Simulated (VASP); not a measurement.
## LaCo2P2: how cutoff and mesh change the moments

How far do the magnetic moments of LaCo2P2 depend on cutoff and mesh? The starting structure is a computed structure from the Materials Project. The reference starts from ferromagnetic moments.

Calculated with VASP 6.6.1; Kohn-Sham DFT with plane waves and PAW; PBEsol.

## (1) The starting structure

It takes space group I4/mmm (No. 139, tetragonal). The conventional cell has a = 3.800 Å, b = 3.800 Å, c = 11.014 Å, α = 90.00°, β = 90.00°, γ = 90.00°. La has 8 P at 3.15 Å and 8 Co at 3.35 Å nearest. Nearest to Co lie 4 P at 2.20 Å and 4 Co at 2.69 Å and 4 La at 3.35 Å. Nearest to P lie 4 Co at 2.20 Å and 4 La at 3.15 Å. Farther neighbours are not listed.

## (2) Reference run

Input file INCAR:

```
SYSTEM = LaCo2P2
PREC = Accurate
ENCUT = 400
EDIFF = 1E-07
NELM = 200
ISMEAR = 1
SIGMA = 0.15
LREAL = .FALSE.
ALGO = Normal
GGA = PS
NBANDS = 31
ISPIN = 2
MAGMOM = 0 2.4 2.4 0 0
LASPH = .TRUE.
LMAXMIX = 6
AMIX = 0.2
BMIX = 1E-04
AMIX_MAG = 0.8
BMIX_MAG = 1E-04
LORBIT = 11
LWAVE = .FALSE.
LCHARG = .FALSE.
KPAR = 8
```

Input file POSCAR:

```
LaCo2P2
1.0
   -1.9001893235      1.9001893235      5.5070500327
    1.9001893235     -1.9001893235      5.5070500327
    1.9001893235      1.9001893235     -5.5070500327
La Co P
1 2 2
Direct
    0.0000000000      0.0000000000      0.0000000000
    0.2500000000      0.7500000000      0.5000000000
    0.7500000000      0.2500000000      0.5000000000
    0.6496509100      0.6496509100      0.0000000000
    0.3503490900      0.3503490900      0.0000000000
```

Input file KPOINTS:

```
Automatic mesh
0
Gamma
12 12 12
0 0 0
```

The projector-augmented-wave data sets are La, Co and P (PBE family, release 64).

The run is started by

```
$ mpirun -np 8 vasp_std
```

Output:

```text
[banner, memory and clock lines left out]
running    8 mpi-ranks, on    1 nodes
 distrk:  each k-point on    1 cores,    8 groups
 distr:  one band on    1 cores,    1 groups

 POSCAR found type information on POSCAR LaCoP
 POSCAR found :  3 types and       5 ions
|                                                                             |
|           W    W    AA    RRRRR   N    N  II  N    N   GGGG   !!!           |
|           W    W   A  A   R    R  NN   N  II  NN   N  G    G  !!!           |
|           W    W  A    A  R    R  N N  N  II  N N  N  G       !!!           |
|           W WW W  AAAAAA  RRRRR   N  N N  II  N  N N  G  GGG   !            |
|           WW  WW  A    A  R   R   N   NN  II  N   NN  G    G                |
|           W    W  A    A  R    R  N    N  II  N    N   GGGG   !!!           |
|                                                                             |
|     For optimal performance we recommend to set                             |
|       NCORE = 2 up to number-of-cores-per-socket                            |
|     NCORE specifies how many cores store one orbital (NPAR=cpu/NCORE).      |
|     This setting can greatly improve the performance of VASP for DFT.       |
|     The default, NCORE=1 might be grossly inefficient on modern             |
|     multi-core architectures or massively parallel machines. Do your        |
|     Unfortunately you need to use the default for GW and RPA                |
|     calculations (for HF NCORE is supported but not extensively tested      |
|     yet).                                                                   |
|                                                                             |

|                                                                             |
|               ----> ADVICE to this user running VASP <----                  |
|                                                                             |
|     You enforced a specific xc type in the INCAR file but a different       |
|     [... a line on the potential file left out ...]
|     I HOPE YOU KNOW WHAT YOU ARE DOING!                                     |
|                                                                             |

 LDA part: xc-table for (Slater+PW92), standard interpolation
 POSCAR, INCAR and KPOINTS ok, starting setup
 FFT: planning ... GRIDC
 FFT: planning ... GRID_SOFT
 FFT: planning ... GRID
 WAVECAR not read
 entering main loop
       N       E                     dE             d eps       ncg     rms          rms(c)
DAV:   1     0.260024086244E+03    0.26002E+03   -0.12479E+04 21412   0.141E+03
DAV:   2    -0.315997742380E+01   -0.26318E+03   -0.23919E+03 20971   0.276E+02
DAV:   3    -0.392382886342E+02   -0.36078E+02   -0.33522E+02 24867   0.116E+02
DAV:   4    -0.421439983935E+02   -0.29057E+01   -0.28474E+01 35891   0.324E+01
DAV:   5    -0.422634914630E+02   -0.11949E+00   -0.11918E+00 31242   0.621E+00    0.268E+01
DAV:   6    -0.467942506942E+02   -0.45308E+01   -0.11028E+02 35234   0.114E+02    0.298E+01
DAV:   7    -0.377512132716E+02    0.90430E+01   -0.28006E+01 30607   0.655E+01    0.102E+01
DAV:   8    -0.378602601888E+02   -0.10905E+00   -0.10105E+01 35985   0.188E+01    0.748E+00
DAV:   9    -0.377816939133E+02    0.78566E-01   -0.18226E+00 34168   0.108E+01    0.229E+00
DAV:  10    -0.377262391033E+02    0.55455E-01   -0.23915E-01 35939   0.406E+00    0.150E+00
DAV:  11    -0.377169672260E+02    0.92719E-02   -0.34623E-02 33636   0.116E+00    0.821E-01
DAV:  12    -0.377167908711E+02    0.17635E-03   -0.99819E-03 35586   0.749E-01    0.355E-01
DAV:  13    -0.377173362285E+02   -0.54536E-03   -0.24022E-03 33214   0.346E-01    0.196E-01
DAV:  14    -0.377175237719E+02   -0.18754E-03   -0.94185E-04 35383   0.223E-01    0.945E-02
DAV:  15    -0.377176206365E+02   -0.96865E-04   -0.24295E-04 35992   0.731E-02    0.638E-02
DAV:  16    -0.377176967786E+02   -0.76142E-04   -0.14337E-04 33791   0.755E-02    0.333E-02
DAV:  17    -0.377177041977E+02   -0.74191E-05   -0.43190E-05 39266   0.390E-02    0.211E-02
DAV:  18    -0.377177148597E+02   -0.10662E-04   -0.50613E-05 32751   0.391E-02    0.121E-02
DAV:  19    -0.377177145025E+02    0.35717E-06   -0.60155E-06 34004   0.174E-02    0.650E-03
DAV:  20    -0.377177151218E+02   -0.61924E-06   -0.70387E-06 33483   0.142E-02    0.393E-03
DAV:  21    -0.377177152675E+02   -0.14573E-06   -0.15395E-06 36186   0.764E-03    0.158E-03
DAV:  22    -0.377177152439E+02    0.23592E-07   -0.18113E-07 19222   0.234E-03
   1 F= -.37717715E+02 E0= -.37718175E+02  d E =0.137941E-02  mag=     1.0094
```

Wall time 5.9 min (8 MPI ranks of Intel Xeon Platinum 8488C (Sapphire Rapids), shared host); peak memory 5.1 GiB.

The logs omit lines about the potential files and the build; timing stands in the text.

Parts of OUTCAR (step 2):

```text
ion  position               nearest neighbor table
   1  0.000  0.000  0.000-   4 3.15   4 3.15   5 3.15   4 3.15   5 3.15   5 3.15   4 3.15   5 3.15
                             2 3.35   3 3.35   3 3.35   2 3.35   3 3.35   2 3.35   2 3.35   3 3.35
   2  0.250  0.750  0.500-   5 2.20   4 2.20   5 2.20   4 2.20   3 2.69   3 2.69   3 2.69   3 2.69
                             1 3.35   1 3.35   1 3.35   1 3.35
   3  0.750  0.250  0.500-   5 2.20   4 2.20   5 2.20   4 2.20   2 2.69   2 2.69   2 2.69   2 2.69
                             1 3.35   1 3.35   1 3.35   1 3.35
   4  0.650  0.650  0.000-   2 2.20   3 2.20   2 2.20   3 2.20   1 3.15   1 3.15   1 3.15   1 3.15

  LATTYP: Found a body centered tetragonal cell.
 ALAT       =     3.8003786470
 C/A-ratio  =     2.8981586017

 Subroutine GETGRP returns: Found 16 space group operations
 (whereof 16 operations were pure point group operations)

The static configuration has the point symmetry D_4h.

 Found    163 irreducible k-points:

   k-points           NKPTS =    163   k-points in BZ     NKDIM =    163   number of bands    NBANDS=     31

   dimension x,y,z NGX =    40 NGY =   40 NGZ =   40
   dimension x,y,z NGXF=    80 NGYF=   80 NGZF=   80

   ENCUT  =  400.0 eV  29.40 Ry    5.42 a.u.   9.99  9.99  9.99*2*pi/ulx,y,z

   NELECT =      39.0000    total number of electrons

 k-points in reciprocal lattice and weights: Automatic mesh
   0.00000000  0.00000000  0.00000000       0.001
   0.08333333  0.00000000 -0.00000000       0.005
   0.16666667  0.00000000  0.00000000       0.005
   0.25000000  0.00000000 -0.00000000       0.005
   0.33333333 -0.00000000  0.00000000       0.005
   0.41666667  0.00000000 -0.00000000       0.005
   0.50000000  0.00000000 -0.00000000       0.002
   0.08333333  0.08333333 -0.00000000       0.005
   0.16666667  0.08333333 -0.00000000       0.009
[...]
-0.41666667 -0.41666667  0.41666667       0.001
   0.50000000  0.50000000  0.50000000       0.001

 average (electrostatic) potential at core
       1 -93.6958       2 -78.4209       3 -78.4209       4 -78.7566       5 -78.7566

 E-fermi :   9.9752

 spin component 1
 k-point     1 :       0.0000    0.0000    0.0000
  band No.  band energies     occupation
    ...
     16       8.6401      1.00000
     17       8.8557      1.00000
     18       8.8557      1.00000
     19       9.1806      1.00000
     20       9.2357      1.00000
     21      11.5121     -0.00000
     22      11.5121     -0.00000
     23      11.9776     -0.00000
     24      12.1338     -0.00000
     25      12.4530     -0.00000
    ...

 k-point     2 :       0.0833    0.0000   -0.0000
  band No.  band energies     occupation
    ...
     16       8.6051      1.00000
     17       8.7599      1.00000
     18       8.8055      1.00000
     19       9.2849      1.00000
     20       9.2978      1.00000
     21      11.4033     -0.00000
     22      11.4154     -0.00000
     23      12.0436     -0.00000
     24      12.1446     -0.00000
     25      12.4482     -0.00000
    ...

 k-point     3 :       0.1667    0.0000    0.0000
  band No.  band energies     occupation
    ...
     16       8.4916      1.00000
     17       8.5698      1.00000
     18       8.6850      1.00000
     19       9.3902      1.00000
     20       9.5030      1.00004
     21      11.1301     -0.00000
     22      11.3251     -0.00000
     23      12.1475     -0.00000
     24      12.1661     -0.00000
     25      12.4352     -0.00000
    ...

 k-point     4 :       0.2500    0.0000   -0.0000
  band No.  band energies     occupation
    ...
     16       8.3344      1.00000
     17       8.3399      1.00000
     18       8.5913      1.00000
     19       9.3873      1.00000
     20       9.7732      1.03354
     21      10.8376     -0.00000
     22      11.5176     -0.00000
     23      11.9641     -0.00000
     24      12.2103     -0.00000
     25      12.4223     -0.00000
    ...

 k-point     5 :       0.3333   -0.0000    0.0000
  band No.  band energies     occupation
    ...
     15       8.0633      1.00000
     16       8.0726      1.00000
     17       8.2473      1.00000
     18       8.5233      1.00000
     19       9.4547      1.00001
     20       9.9872      0.43252
     21      10.7200     -0.00000
     22      11.4832     -0.00000
     23      11.8713     -0.00000
     24      12.2692     -0.00000
    ...

 k-point     6 :       0.4167    0.0000   -0.0000
  band No.  band energies     occupation
    ...
     15       7.7845      1.00000
     16       7.8839      1.00000
     17       8.1973      1.00000
     18       8.3897      1.00000
     19       9.7644      1.03159
     20      10.0077      0.32114
     21      10.8876     -0.00000
     22      10.9065     -0.00000
     23      12.1109     -0.00000
     24      12.3124     -0.00000
    ...

  Total       -2.1699868     -2.1699868     -1.3115771      0.0000000      0.0000000      0.0000000
  in kB      -43.7114201    -43.7114201    -26.4199294      0.0000000      0.0000000      0.0000000
  external PRESSURE =     -37.9475899 kB  Pullay stress =       0.0000000 kB

  energy-cutoff  :      400.00
  volume of cell :       79.54
      direct lattice vectors                 reciprocal lattice vectors
    -1.900189324  1.900189324  5.507050033     0.000000000  0.263131675  0.090792711
     1.900189324 -1.900189324  5.507050033     0.263131675  0.000000000  0.090792711
     1.900189324  1.900189324 -5.507050033     0.263131675  0.263131675  0.000000000

 POSITION                                       TOTAL-FORCE (eV/Angst)
 -----------------------------------------------------------------------------------
      0.00000      0.00000      0.00000         0.000000      0.000000     -0.000000
      1.90019      0.00000      2.75353         0.000000      0.000000     -0.000000
      0.00000      1.90019      2.75353         0.000000      0.000000     -0.000000
      0.00000      0.00000      7.15532         0.000000      0.000000     -0.320096
      0.00000      0.00000      3.85878        -0.000000     -0.000000      0.320096
 -----------------------------------------------------------------------------------
    total drift:                                0.000000     -0.000000     -0.000000

  FREE ENERGIE OF THE ION-ELECTRON SYSTEM (eV)
  ---------------------------------------------------
  free  energy   TOTEN  =       -37.7177152439 eV

  energy  without entropy=      -37.7190946517  energy(sigma->0) =      -37.71817505

 total charge
# of ion       s       p       d       f       tot
--------------------------------------------------
    1        2.022   5.629   0.745   0.163   8.559
    2        0.461   0.608   7.505   0.000   8.574
    3        0.461   0.608   7.505   0.000   8.574
    4        1.021   1.464   0.000   0.000   2.485
    5        1.021   1.464   0.000   0.000   2.485
--------------------------------------------------
tot          4.987   9.773  15.755   0.163  30.677

 magnetization (x)
# of ion       s       p       d       f       tot
--------------------------------------------------
    1       -0.001   0.001   0.007  -0.001   0.006
    2        0.008  -0.001   0.488   0.000   0.495
    3        0.008  -0.001   0.488   0.000   0.495
    4        0.002   0.007   0.000   0.000   0.009
    5        0.002   0.007   0.000   0.000   0.009
--------------------------------------------------
tot          0.018   0.012   0.984  -0.001   1.013

[... 6 further parts left out ...]
```

The PAW data sets were made with PBE, which is usual practice but a small mismatch for other functionals. At this level the cell is under a tension of 3.8 GPa, so at these settings it is away from equilibrium.

Reference: the moments inside the Co spheres have a mean size of 0.49 μB, and the cell carries 1.01 μB, with no gap.

## (3) Run with a 6×6×6 mesh

Against step 2 the input has a 6×6×6 mesh.

INCAR is that of step 2.

POSCAR is that of step 2.

Input file KPOINTS:

```
Automatic mesh
0
Gamma
6 6 6
0 0 0
```

The run is started by

```
$ mpirun -np 8 vasp_std
```

Output:

```text
[banner, memory and clock lines left out]
running    8 mpi-ranks, on    1 nodes
[...]
[... a notice as in an earlier step ...]

 [... a notice as in an earlier step ...]

 LDA part: xc-table for (Slater+PW92), standard interpolation
 POSCAR, INCAR and KPOINTS ok, starting setup
[...]
entering main loop
       N       E                     dE             d eps       ncg     rms          rms(c)
DAV:   1     0.262359872301E+03    0.26236E+03   -0.12433E+04  3944   0.141E+03
DAV:   2    -0.245561171096E+01   -0.26482E+03   -0.24042E+03  3839   0.277E+02
DAV:   3    -0.391485866776E+02   -0.36693E+02   -0.33849E+02  4559   0.117E+02
DAV:   4    -0.421516075208E+02   -0.30030E+01   -0.29456E+01  6651   0.329E+01
[...]
DAV:  20    -0.377151347236E+02    0.25662E-06   -0.42544E-06  5936   0.114E-02    0.400E-03
DAV:  21    -0.377151349411E+02   -0.21747E-06   -0.14647E-06  6251   0.868E-03    0.188E-03
DAV:  22    -0.377151349653E+02   -0.24214E-07   -0.18319E-07  3780   0.248E-03
   1 F= -.37715135E+02 E0= -.37715859E+02  d E =0.217225E-02  mag=     0.9936
```

Run time: 90 s. Hardware: 8 MPI ranks; peak memory 2.8 GiB.

Parts of OUTCAR (step 3):

```text
  Total       -2.0949504     -2.0949504     -1.4531541      0.0000000      0.0000000     -0.0000000
  in kB      -42.1999138    -42.1999138    -29.2718047      0.0000000      0.0000000     -0.0000000
  external PRESSURE =     -37.8905441 kB  Pullay stress =       0.0000000 kB

 POSITION                                       TOTAL-FORCE (eV/Angst)
 -----------------------------------------------------------------------------------
      0.00000      0.00000      0.00000        -0.000000     -0.000000      0.000000
      1.90019      0.00000      2.75353        -0.000000     -0.000000      0.000000
      0.00000      1.90019      2.75353        -0.000000     -0.000000     -0.000000
      0.00000      0.00000      7.15532        -0.000000     -0.000000     -0.285668
      0.00000      0.00000      3.85878         0.000000      0.000000      0.285668
 -----------------------------------------------------------------------------------
    total drift:                               -0.000000     -0.000000     -0.000000

  FREE ENERGIE OF THE ION-ELECTRON SYSTEM (eV)
  ---------------------------------------------------
  free  energy   TOTEN  =       -37.7151349653 eV

  energy  without entropy=      -37.7173072141  energy(sigma->0) =      -37.71585905

 magnetization (x)
# of ion       s       p       d       f       tot
--------------------------------------------------
    1       -0.001   0.001   0.003  -0.003  -0.000
    2        0.008  -0.002   0.489   0.000   0.495
    3        0.008  -0.002   0.489   0.000   0.495
    4        0.002   0.008   0.000   0.000   0.010
    5        0.002   0.008   0.000   0.000   0.010
--------------------------------------------------
tot          0.017   0.013   0.981  -0.003   1.009

[... 1 part as in an earlier step ...]

[... 2 further parts left out ...]
[key lines of the parts left out:]
E-fermi :   9.9895
```

A 6×6×6 mesh: the moments inside the Co spheres have a mean size of 0.49 μB, and the cell carries 0.99 μB, with no gap.

## (4) Run with a 16×16×16 mesh

Against step 2 the input has a 16×16×16 mesh.

INCAR is that of step 3.

POSCAR is that of step 3.

Input file KPOINTS:

```
Automatic mesh
0
Gamma
16 16 16
0 0 0
```

The run is started by

```
$ mpirun -np 8 vasp_std
```

Output:

```text
[... set-up lines as in an earlier step ...]
 entering main loop
       N       E                     dE             d eps       ncg     rms          rms(c)
DAV:   1     0.260292009261E+03    0.26029E+03   -0.12481E+04 45700   0.141E+03
DAV:   2    -0.317620650589E+01   -0.26347E+03   -0.23949E+03 44849   0.277E+02
DAV:   3    -0.391797664997E+02   -0.36004E+02   -0.33433E+02 52506   0.116E+02
DAV:   4    -0.421473046972E+02   -0.29675E+01   -0.29020E+01 77490   0.326E+01
[...]
DAV:  20    -0.377181508040E+02   -0.64356E-06   -0.68064E-06 71898   0.137E-02    0.393E-03
DAV:  21    -0.377181509576E+02   -0.15367E-06   -0.15221E-06 77561   0.763E-03    0.154E-03
DAV:  22    -0.377181509362E+02    0.21480E-07   -0.16960E-07 40537   0.238E-03
   1 F= -.37718151E+02 E0= -.37718728E+02  d E =0.173017E-02  mag=     1.0190
```

Elapsed: 12 min, on 8 MPI ranks; peak memory 8.3 GiB; 1.6 h of CPU time.

[end of part 1 of 2]

[Lines on the potential files, build, host, timing and source positions are cut from VASP's logs without a mark.]

[Logs are printed without paths, hosts, clocks, repeated set-up lines and the standing remarks that a program may print on its own settings, such as how far it seeks lower states.]

[Hosts, paths, dates, database ids (printed as entryN), source tags and the programs' standing remarks are cut or masked in the printed files.]
